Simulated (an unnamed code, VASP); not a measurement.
**Cu2O (Cuprite) in two plane-wave programs**

Wanted: the spread between two codes on one cell, functional and k mesh. The cell is taken from a series of VASP runs on this material, whose earlier steps may have relaxed, scaled or displaced it; both programs get it as it stands.

Main program and level: unnamed code; plane waves, with VASP 6.6.1 beside it; relaxation of cell and atoms at PBEsol, band structure at PBEsol and single point at PBEsol.

### 1. The starting structure

Symmetry: Pn-3m, No. 224, cubic system. Conventional cell: a = 4.232 Å, b = 4.232 Å, c = 4.232 Å, α = 90.00°, β = 90.00°, γ = 90.00°. Cu has 2 O at 1.83 Å nearest. Nearest to O lie 4 Cu at 1.83 Å. Farther neighbours and most contacts between anions are not listed.

### 2. VASP: relaxation of cell and atoms, PBEsol

The relaxed volume is the usual yardstick between codes: its relative difference is about their pressure difference at one cell divided by the bulk modulus.

Lines of VASP's logs that name or quote its potential files are left out.

Contents of INCAR:

```
SYSTEM = Cu2O
PREC = Accurate
ENCUT = 520
EDIFF = 1E-06
NELM = 100
ISMEAR = 0
SIGMA = 0.05
LREAL = .FALSE.
ALGO = Normal
GGA = PS
NBANDS = 34
LASPH = .TRUE.
LORBIT = 11
LWAVE = .FALSE.
LCHARG = .FALSE.
KPAR = 4
IBRION = 2
NSW = 60
ISIF = 3
EDIFFG = -0.01
```

Contents of POSCAR:

```
Cu2O
1.0
    4.2323836902      0.0000000000      0.0000000000
    0.0000000000      4.2323836902      0.0000000000
    0.0000000000      0.0000000000      4.2323836902
Cu O
4 2
Direct
    0.2500000000      0.2500000000      0.2500000000
    0.2500000000      0.7500000000      0.7500000000
    0.7500000000      0.7500000000      0.2500000000
    0.7500000000      0.2500000000      0.7500000000
    0.0000000000      0.0000000000      0.0000000000
    0.5000000000      0.5000000000      0.5000000000
```

Contents of KPOINTS:

```
Automatic mesh
0
Gamma
6 6 6
0 0 0
```

Potentials, in the order of the species: Cu and O (PBE family, release 64).

On the command line:

```console
$ mpirun -np 4 vasp_std
```

Numbers of over 12 decimals in the logs are rounded to 6 here.

Output:

```text
[banner, memory and clock lines left out]
running    4 mpi-ranks, on    1 nodes
 distrk:  each k-point on    1 cores,    4 groups
 distr:  one band on    1 cores,    1 groups

 POSCAR found type information on POSCAR CuO
 POSCAR found :  2 types and       6 ions
|                                                                             |
|               ----> ADVICE to this user running VASP <----                  |
|                                                                             |
|     You enforced a specific xc type in the INCAR file but a different       |
|     [... a line on the potential file left out ...]
|     I HOPE YOU KNOW WHAT YOU ARE DOING!                                     |
|                                                                             |

 LDA part: xc-table for (Slater+PW92), standard interpolation
 POSCAR, INCAR and KPOINTS ok, starting setup
 FFT: planning ... GRIDC
 FFT: planning ... GRID_SOFT
 FFT: planning ... GRID
 WAVECAR not read
 entering main loop
       N       E                     dE             d eps       ncg     rms          rms(c)
DAV:   1     0.529799644765E+03    0.52980E+03   -0.25303E+04  1360   0.259E+03
DAV:   2     0.560457695238E+02   -0.47375E+03   -0.45913E+03  1368   0.473E+02
DAV:   3    -0.305055673829E+02   -0.86551E+02   -0.83546E+02  1896   0.227E+02
DAV:   4    -0.362346530528E+02   -0.57291E+01   -0.56431E+01  2100   0.651E+01
DAV:   5    -0.362965726814E+02   -0.61920E-01   -0.61781E-01  1900   0.852E+00    0.194E+01
DAV:   6    -0.338014762393E+02    0.24951E+01   -0.69803E+01  1760   0.159E+02    0.133E+01
DAV:   7    -0.298995718218E+02    0.39019E+01   -0.16579E+01  1758   0.100E+02    0.326E+00
DAV:   8    -0.300055491323E+02   -0.10598E+00   -0.21149E+00  1862   0.948E+00    0.160E+00
DAV:   9    -0.299780870602E+02    0.27462E-01   -0.12418E-01  1940   0.469E+00    0.834E-01
DAV:  10    -0.299672258333E+02    0.10861E-01   -0.63816E-02  1894   0.464E+00    0.278E-01
DAV:  11    -0.299658833025E+02    0.13425E-02   -0.70330E-03  2084   0.109E+00    0.532E-02
DAV:  12    -0.299658703196E+02    0.12983E-04   -0.72562E-04  1708   0.272E-01    0.313E-02
DAV:  13    -0.299658678557E+02    0.24639E-05   -0.21641E-04  1808   0.220E-01    0.150E-02
DAV:  14    -0.299658644818E+02    0.33739E-05   -0.21920E-05  1812   0.101E-01    0.454E-03
DAV:  15    -0.299658642186E+02    0.26320E-06   -0.70251E-07   794   0.159E-02
   1 F= -.29965864E+02 E0= -.29965864E+02  d E =-.299659E+02
 curvature:   0.00 expect dE= 0.000E+00 dE for cont linesearch  0.000E+00
 trial: gam= 0.00000 g(F)=  0.525E-56 g(S)=  0.244E-04 ort = 0.000E+00 (trialstep = 0.100E+01)
 search vector abs. value=  0.244E-04
 reached required accuracy - stopping structural energy minimisation
```

Hardware: 4 MPI ranks of AMD EPYC 7R43 (Zen 3), shared host.

OUTCAR, selected parts (step 2):

```text
ion  position               nearest neighbor table
   1  0.250  0.250  0.250-   5 1.83   6 1.83
   2  0.250  0.750  0.750-   5 1.83   6 1.83
   3  0.750  0.750  0.250-   5 1.83   6 1.83
   4  0.750  0.250  0.750-   5 1.83   6 1.83
   5  0.000  0.000  0.000-   1 1.83   2 1.83   3 1.83   4 1.83
   6  0.500  0.500  0.500-   1 1.83   2 1.83   3 1.83   4 1.83

  LATTYP: Found a simple cubic cell.
 ALAT       =     4.2323836902

 Subroutine GETGRP returns: Found 48 space group operations
 (whereof 24 operations were pure point group operations)

The static configuration has the point symmetry T_d .
 The point group associated with its full space group is O_h .

 Found     20 irreducible k-points:

   k-points           NKPTS =     20   k-points in BZ     NKDIM =     20   number of bands    NBANDS=     34

   dimension x,y,z NGX =    32 NGY =   32 NGZ =   32
   dimension x,y,z NGXF=    64 NGYF=   64 NGZF=   64

   ENCUT  =  520.0 eV  38.22 Ry    6.18 a.u.   7.87  7.87  7.87*2*pi/ulx,y,z

   NELECT =      56.0000    total number of electrons

 k-points in reciprocal lattice and weights: Automatic mesh
   0.00000000  0.00000000  0.00000000       0.005
   0.16666667  0.00000000  0.00000000       0.028
   0.33333333  0.00000000  0.00000000       0.028
   0.50000000  0.00000000  0.00000000       0.014
   0.16666667  0.16666667  0.00000000       0.056
   0.33333333  0.16666667  0.00000000       0.111
   0.50000000  0.16666667  0.00000000       0.056
   0.33333333  0.33333333  0.00000000       0.056
   0.50000000  0.33333333  0.00000000       0.056
[...]
0.50000000  0.50000000  0.33333333       0.028
   0.50000000  0.50000000  0.50000000       0.005

 average (electrostatic) potential at core
       1 -65.7624       2 -65.7624       3 -65.7624       4 -65.7624       5 -71.8841
       6 -71.8841

 E-fermi :   5.0477

 k-point     1 :       0.0000    0.0000    0.0000
  band No.  band energies     occupation
    ...
     24       3.2161      2.00000
     25       3.2161      2.00000
     26       4.8286      2.00000
     27       4.8286      2.00000
     28       4.8286      2.00000
     29       5.3783      0.00000
     30       5.9426      0.00000
     31       5.9426      0.00000
     32      12.8502      0.00000
     33      12.8502      0.00000
    ...

 k-point     2 :       0.1667    0.0000    0.0000
  band No.  band energies     occupation
    ...
     24       3.1929      2.00000
     25       3.1929      2.00000
     26       3.9141      2.00000
     27       4.7576      2.00000
     28       4.7576      2.00000
     29       5.6217      0.00000
     30       6.3943      0.00000
     31       6.9230      0.00000
     32      12.3552      0.00000
     33      12.7137      0.00000
    ...

 k-point     3 :       0.3333    0.0000    0.0000
  band No.  band energies     occupation
    ...
     24       3.1148      2.00000
     25       3.3835      2.00000
     26       3.3835      2.00000
     27       4.5666      2.00000
     28       4.5666      2.00000
     29       6.2823      0.00000
     30       7.4997      0.00000
     31       7.5807      0.00000
     32      10.8146      0.00000
     33      12.4466      0.00000
    ...

  Total       -0.0318224     -0.0318224     -0.0318224     -0.0000000     -0.0000000     -0.0000000
  in kB       -0.6724946     -0.6724946     -0.6724946     -0.0000000     -0.0000000     -0.0000000
  external PRESSURE =      -0.6724946 kB  Pullay stress =       0.0000000 kB

  energy-cutoff  :      520.00
  volume of cell :       75.81
      direct lattice vectors                 reciprocal lattice vectors
     4.232383690  0.000000000  0.000000000     0.236273475  0.000000000  0.000000000
     0.000000000  4.232383690  0.000000000     0.000000000  0.236273475  0.000000000
     0.000000000  0.000000000  4.232383690     0.000000000  0.000000000  0.236273475

 POSITION                                       TOTAL-FORCE (eV/Angst)
 -----------------------------------------------------------------------------------
      1.05810      1.05810      1.05810        -0.000000      0.000000      0.000000
      1.05810      3.17429      3.17429         0.000000     -0.000000     -0.000000
      3.17429      3.17429      1.05810        -0.000000      0.000000     -0.000000
      3.17429      1.05810      3.17429         0.000000     -0.000000     -0.000000
      0.00000      0.00000      0.00000        -0.000000     -0.000000      0.000000
      2.11619      2.11619      2.11619        -0.000000     -0.000000      0.000000
 -----------------------------------------------------------------------------------
    total drift:                               -0.000000      0.000000      0.000000

  FREE ENERGIE OF THE ION-ELECTRON SYSTEM (eV)
  ---------------------------------------------------
  free  energy   TOTEN  =       -29.9658642186 eV

  energy  without entropy=      -29.9658642186  energy(sigma->0) =      -29.96586422

 reached required accuracy - stopping structural energy minimisation

 total charge
# of ion       s       p       d       tot
------------------------------------------
    1        0.435   0.344   9.223  10.003
    2        0.435   0.344   9.223  10.003
    3        0.435   0.344   9.223  10.003
    4        0.435   0.344   9.223  10.003
    5        1.539   3.478   0.000   5.016
    6        1.539   3.478   0.000   5.016
--------------------------------------------------
tot          4.818   8.332  36.894  50.044

[... 3 further parts left out ...]
```

CONTCAR:

```
Cu2O
   1.00000000000000
     4.2323836901999998    0.0000000000000000    0.0000000000000000
     0.0000000000000000    4.2323836901999998    0.0000000000000000
     0.0000000000000000    0.0000000000000000    4.2323836901999998
  Cu              O
     4     2
Direct
     0.2500000000000000    0.2500000000000000    0.2500000000000000
     0.2500000000000000    0.7500000000000000    0.7500000000000000
     0.7500000000000000    0.7500000000000000    0.2500000000000000
     0.7500000000000000    0.2500000000000000    0.7500000000000000
     0.0000000000000000    0.0000000000000000    0.0000000000000000
     0.5000000000000000    0.5000000000000000    0.5000000000000000
```

### 3. The unnamed code: relaxation of cell and atoms, PBEsol

The unnamed code runs on its default PAW (the set named soft_2) files.

The same cell, functional, mesh and smearing now go to the unnamed code, which takes its cutoff from its data sets.

Contents of input.yaml:

```yaml
crystal:
  lattice:
    - [4.2323836902, 0.0, 0.0]
    - [0.0, 4.2323836902, 0.0]
    - [0.0, 0.0, 4.2323836902]
  atoms:
    - { symbol: Cu, position: [0.25, 0.25, 0.25] }
    - { symbol: Cu, position: [0.25, 0.75, 0.75] }
    - { symbol: Cu, position: [0.75, 0.75, 0.25] }
    - { symbol: Cu, position: [0.75, 0.25, 0.75] }
    - { symbol: O, position: [0.0, 0.0, 0.0] }
    - { symbol: O, position: [0.5, 0.5, 0.5] }
hamiltonian:
  xc: pbesol
  pseudopotentials: { kind: paw }
kpoints:
  mp_grid: { grid: [6, 6, 6] }
scf:
  occupations: { method: gaussian, width: 0.05 }
relax:
  f_tol: 0.01
  max_steps: 60
  cell: { stress_tol: 0.05 }
output:
  forces: true
  stress: true
```

On the command line:

```console
$ dft run input.yaml --threads 4 --pin off --max-ram 9216MiB --backend cpu --events-out ev --progress --plain --runs-dir out
```

Output:

```text
Engine: dft, x86_64-unknown-linux-gnu
Pseudopotentials: kind: paw
Pseudopotential: Cu, paw, valence charge 19, recommended cutoff 420 eV (normal), Cu.paw
Pseudopotential: O, paw, valence charge 6, recommended cutoff 420 eV (normal), O.paw
Functional definition: PBEsol
  exchange = pbesol_x
  correlation = pbesol_c
Crystal: 6 atoms, lattice volume = 75.815 Å³
Basis set: ecut = 420 eV, 1503 PW (Γ), exchange–correlation on 60×60×60 points (8 copies of the dense FFT grid, shifted against one another)
Bands: 53, of which v1, the nominal top of the filled ones, is band 44 counted from 1 (43 counted from 0)
Symmetry: 48 space group operations
Space group: Pn-3m (ITA 224), of the structure as read, at distance tolerance 4.2e-5 Å
k-points: 20 of 216
Non-local potential: Cu, projectors of the file, l = 0: 3, l = 1: 2, l = 2: 3, l = 3: 1
Non-local potential: O, projectors of the file, l = 0: 2, l = 1: 2, l = 2: 1
PAW form: soft (Blöchl's): semilocal exchange-correlation on the pseudo side does not see the compensation charge
PAW frozen core: Cu, regenerated for the run's functional, and the local potential with it (the file was generated under x = pbe(κ = 0.804, μ = 0.219515), c = pbe(β = 0.066725))
PAW frozen core: O, regenerated for the run's functional, and the local potential with it (the file was generated under x = pbe(κ = 0.804, μ = 0.219515), c = pbe(β = 0.066725))
PAW one-centre angular grid: Cu, 590 points (default); XC on 64 Gauss nodes
PAW one-centre angular grid: O, 110 points (default); XC on 64 Gauss nodes
Initial density: superposition of atomic densities (neutral atoms: chi_scale 0, normalization atom), corrected by the library's trained network
Initial wavefunctions: pseudopotential atomic-orbital guess
Functional: x = pbesol(κ = 0.804, μ = 0.123457), c = pbesol(β = 0.046)
SCF iter   1: F=—  HF=-27473.990763 eV  |F-HF|=—  |Δ(HF+E_count)|=         —  Δρ=2.00e-2  dr2=1.99e-1  ethr=1.77e-3  ⟨swp⟩=6.1  Hψ=3846  notcnv=0  defer=1
preconditioner: auto → Resta (q_TF=auto, 2.797 Å⁻¹)  ε∞=11.1  [insulator: Δε(μ)=0.538 eV  Ē_g=10.021 eV  σ=0.050 eV  W_gap=1.00  n_scr=26 (ndim 8)  ℏωp=31.9 eV  f_vac=0.020  D(μ)=0.00/eV (n_scr^D=0)  ε∞_Penn≈11.1]
SCF iter   2: F=—  HF=-27473.957889 eV  |F-HF|=—  |Δ(HF+E_count)|=   3.29e-2  Δρ=9.74e-3  dr2=3.72e-2  ethr=2.26e-4  ⟨swp⟩=2.4  Hψ=1870  notcnv=0  defer=62
SCF iter   3: F=—  HF=-27473.943998 eV  |F-HF|=—  |Δ(HF+E_count)|=   1.39e-2  Δρ=4.07e-3  dr2=8.45e-3  ethr=4.22e-5  ⟨swp⟩=2.0  Hψ=1836  notcnv=0  defer=62
SCF iter   4: F=—  HF=-27473.942665 eV  |F-HF|=—  |Δ(HF+E_count)|=   1.33e-3  Δρ=1.44e-3  dr2=1.35e-3  ethr=9.61e-6  ⟨swp⟩=1.6  Hψ=1080  notcnv=0  defer=62
SCF iter   5: F=—  HF=-27473.942471 eV  |F-HF|=—  |Δ(HF+E_count)|=   1.94e-4  Δρ=4.20e-4  dr2=7.56e-5  ethr=1.53e-6  ⟨swp⟩=2.1  Hψ=1334  notcnv=0  defer=62
SCF iter   6: F=—  HF=-27473.942397 eV  |F-HF|=—  |Δ(HF+E_count)|=   7.40e-5  Δρ=1.42e-4  dr2=1.10e-5  ethr=8.59e-8  ⟨swp⟩=2.1  Hψ=1516  notcnv=0  defer=62
SCF iter   7: F=—  HF=-27473.942396 eV  |F-HF|=—  |Δ(HF+E_count)|=   9.37e-7  Δρ=5.10e-5  dr2=1.48e-6  ethr=1.25e-8  ⟨swp⟩=1.3  Hψ=1084  notcnv=0  defer=62
SCF iter   8: F=-27473.942396 eV  HF=-27473.942396 eV  |F-HF|=8.70e-9  |Δ(HF+E_count)|=   1.27e-7  Δρ=4.90e-6  dr2=1.63e-8  ethr=1.14e-10  ⟨swp⟩=3.0  Hψ=3907  notcnv=0
SCF 1 converged in 8 iterations: F = -27473.942396 eV  dr2 = 1.63e-8
  greatest PAW one-centre occupation: 1.000 electrons in one spin orbital (limit 2), on the Cu atom at site 3 (counted from 0), in its partial waves of l = 0
relax step   1: F+E_penalty+E_count = -27473.94239620 eV  Δ(F+E_penalty+E_count) = +0.000e0 eV  max|allowed force component| = 4.626e-18 eV/Å  Δτ_max = 0.0000 Å  P = -0.891 GPa  Ω = 75.815 Å³  (8 SCF iters, dr2 threshold 1.00e-7 eV, accepted)
[...]
relax step   2: F+E_penalty+E_count = -27473.94405274 eV  Δ(F+E_penalty+E_count) = -1.657e-3 eV  max|allowed force component| = 2.429e-17 eV/Å  Δτ_max = 0.0000 Å  P = -0.466 GPa  Ω = 75.572 Å³  energy of the carried Pulay correction = +6.247e-4 eV  (5 SCF iters, dr2 threshold 6.00e-7 eV, accepted)
[...]
relax step   3: F+E_penalty+E_count = -27473.94512311 eV  Δ(F+E_penalty+E_count) = -1.070e-3 eV  max|allowed force component| = 2.159e-17 eV/Å  Δτ_max = 0.0000 Å  P = +0.001 GPa  Ω = 75.307 Å³  energy of the carried Pulay correction = +1.307e-3 eV  (6 SCF iters, dr2 threshold 5.42e-7 eV, accepted)
[...]
relax step   4: F+E_penalty+E_count = -27473.94394307 eV  Δ(F+E_penalty+E_count) = +1.180e-3 eV  max|allowed force component| = 2.159e-17 eV/Å  Δτ_max = 0.0000 Å  P = -0.024 GPa  Ω = 75.307 Å³  stress off target by 2.40e-2 GPa  SCF on the basis re-selected at this cell (its energy is not comparable with the rows above)  (7 SCF iters)
basis re-selected at this cell: Δ(F+E_penalty+E_count) = +1.180e-3 eV, ΔP = -0.025 GPa vs the last step (what re-selecting the basis moved, of the pressure what is left beyond the Pulay correction that the steps carried, after the strain that the cell walked since its last selection, with what the two solves' SCF thresholds leave and, on support functions, any second-order correction that the steps lacked; it is no m [...]
SCF converged after 7 iterations
Free energy (F): -27473.943943 eV
Harris-Foulkes:  -27473.943943 eV  (|F-HF|=1.46e-11)
Internal energy: -27473.943943 eV  (E = F + TS)
E sigma→0 (E₀):  -27473.943943 eV
Fermi energy:    11.574342 eV
--- Per-component energies (eV) ---
  E_band       = -1808.050778
  E_kinetic    = 1545.047586
  E_local      = -19549.406212  (includes V_loc(G=0)·N_el)
  E_nonlocal   = 1683.040997
  E_hartree    = 8521.902411
  E_xc         = -494.737189
  E_vxc        = -639.257810  (∫ρ·V_xc dr)
  E_paw        = -6822.816658  (= ΣΔE_a)
  E_vpaw       = -1891.286213  (= ΣTr[D̂ρ^β])
  E_aug_tail   = 0.005714  (compensation charges beyond the density's cutoff)
  E_ewald      = -12357.875976
  E_core_change = 0.895385  (= ΣΔE_core)
  E_smearing   = -0.000000  (= −TS)
  E_closure    = 0.000000  (closes the sum)
  Σ components = -27473.943943   (vs F -27473.943943, Δ=0.00e0)
--- Forces (eV/Å), atoms counted from 1 ---
  atom   1  Cu    -0.00000000     0.00000000     0.00000000
  atom   2  Cu    -0.00000000     0.00000000    -0.00000000
  atom   3  Cu    -0.00000000     0.00000000    -0.00000000
  atom   4  Cu     0.00000000    -0.00000000    -0.00000000
  atom   5  O     -0.00000000     0.00000000     0.00000000
  atom   6  O      0.00000000     0.00000000    -0.00000000
  max |Σ_I F_I| component: 1.16e-17 eV/Å
--- Stress (GPa, compression-positive) ---
       -0.023971       0.000000       0.000000
        0.000000      -0.023971       0.000000
        0.000000       0.000000      -0.023971
  P = ⅓ Tr σ = -0.0240 GPa (-0.240 kbar)
--- Relaxed structure (3 steps of the walk, 3 accepted, 1 SCFs on fresh bases) ---
  F+E_penalty+E_count = -27473.94394307 eV   max|allowed force component| = 2.159e-17 eV/Å   (the final SCF, on the basis selected at the relaxed cell)
  cell:  # Å, volume = 75.3066 Å³
    - [4.222902, 0, 0]
    - [0, 4.222902, 0]
    - [0, 0, 4.222902]
  atoms:
    - { symbol: Cu, position: [0.25, 0.25, 0.25] }
    - { symbol: Cu, position: [0.25, 0.750000, 0.750000] }
    - { symbol: Cu, position: [0.750000, 0.750000, 0.25] }
    - { symbol: Cu, position: [0.750000, 0.25, 0.750000] }
    - { symbol: O, position: [0, 0, 0] }
    - { symbol: O, position: [0.5, 0.5, 0.5] }
```

Elapsed: 3.5 s, on 4 threads of AMD EPYC 7B13 (Zen 3), shared host; peak memory 0.51 GiB; 12 s of CPU time.

### 4. Differences

Known differences besides the potentials themselves: both relaxations stop at a tolerance, which leaves soft axes loose, and VASP keeps its plane-wave basis; the data sets hold 88 valence electrons in the unnamed code (default PAW (the set named soft_2) files) and 56 in VASP; the cutoff is 420 eV in the unnamed code and 520 eV in VASP; the unnamed code makes its cores anew for this functional, VASP keeps those of its PBE data sets; the unnamed code adds a Pulay correction to the stress that steers its cell, VASP none. Total energies have different zeros and are not compared.

Compared:

```csv
quantity,unnamed code,VASP,difference
volume (Å³),75.31,75.81,-0.67 %
"edge a after relaxation, in the typed setting (Å)",4.223,4.232,-0.22 %
```

The walks stopped with -0.02 GPa left in the unnamed code and -0.07 GPa in VASP; each walk ends within a tolerance, so the volume difference is uncertain by about these residues over the bulk modulus, most in soft cells.

(Part 1 of 2 ends here.)

[Lines on the potential files, build, host, timing and source positions are cut from VASP's logs without a mark.]

[Logs are printed without paths, hosts, clocks, repeated set-up lines and the standing remarks that a program may print on its own settings, such as how far it seeks lower states.]

[Hosts, paths, dates, database ids (printed as entryN), source tags and the programs' standing remarks are cut or masked in the printed files.]
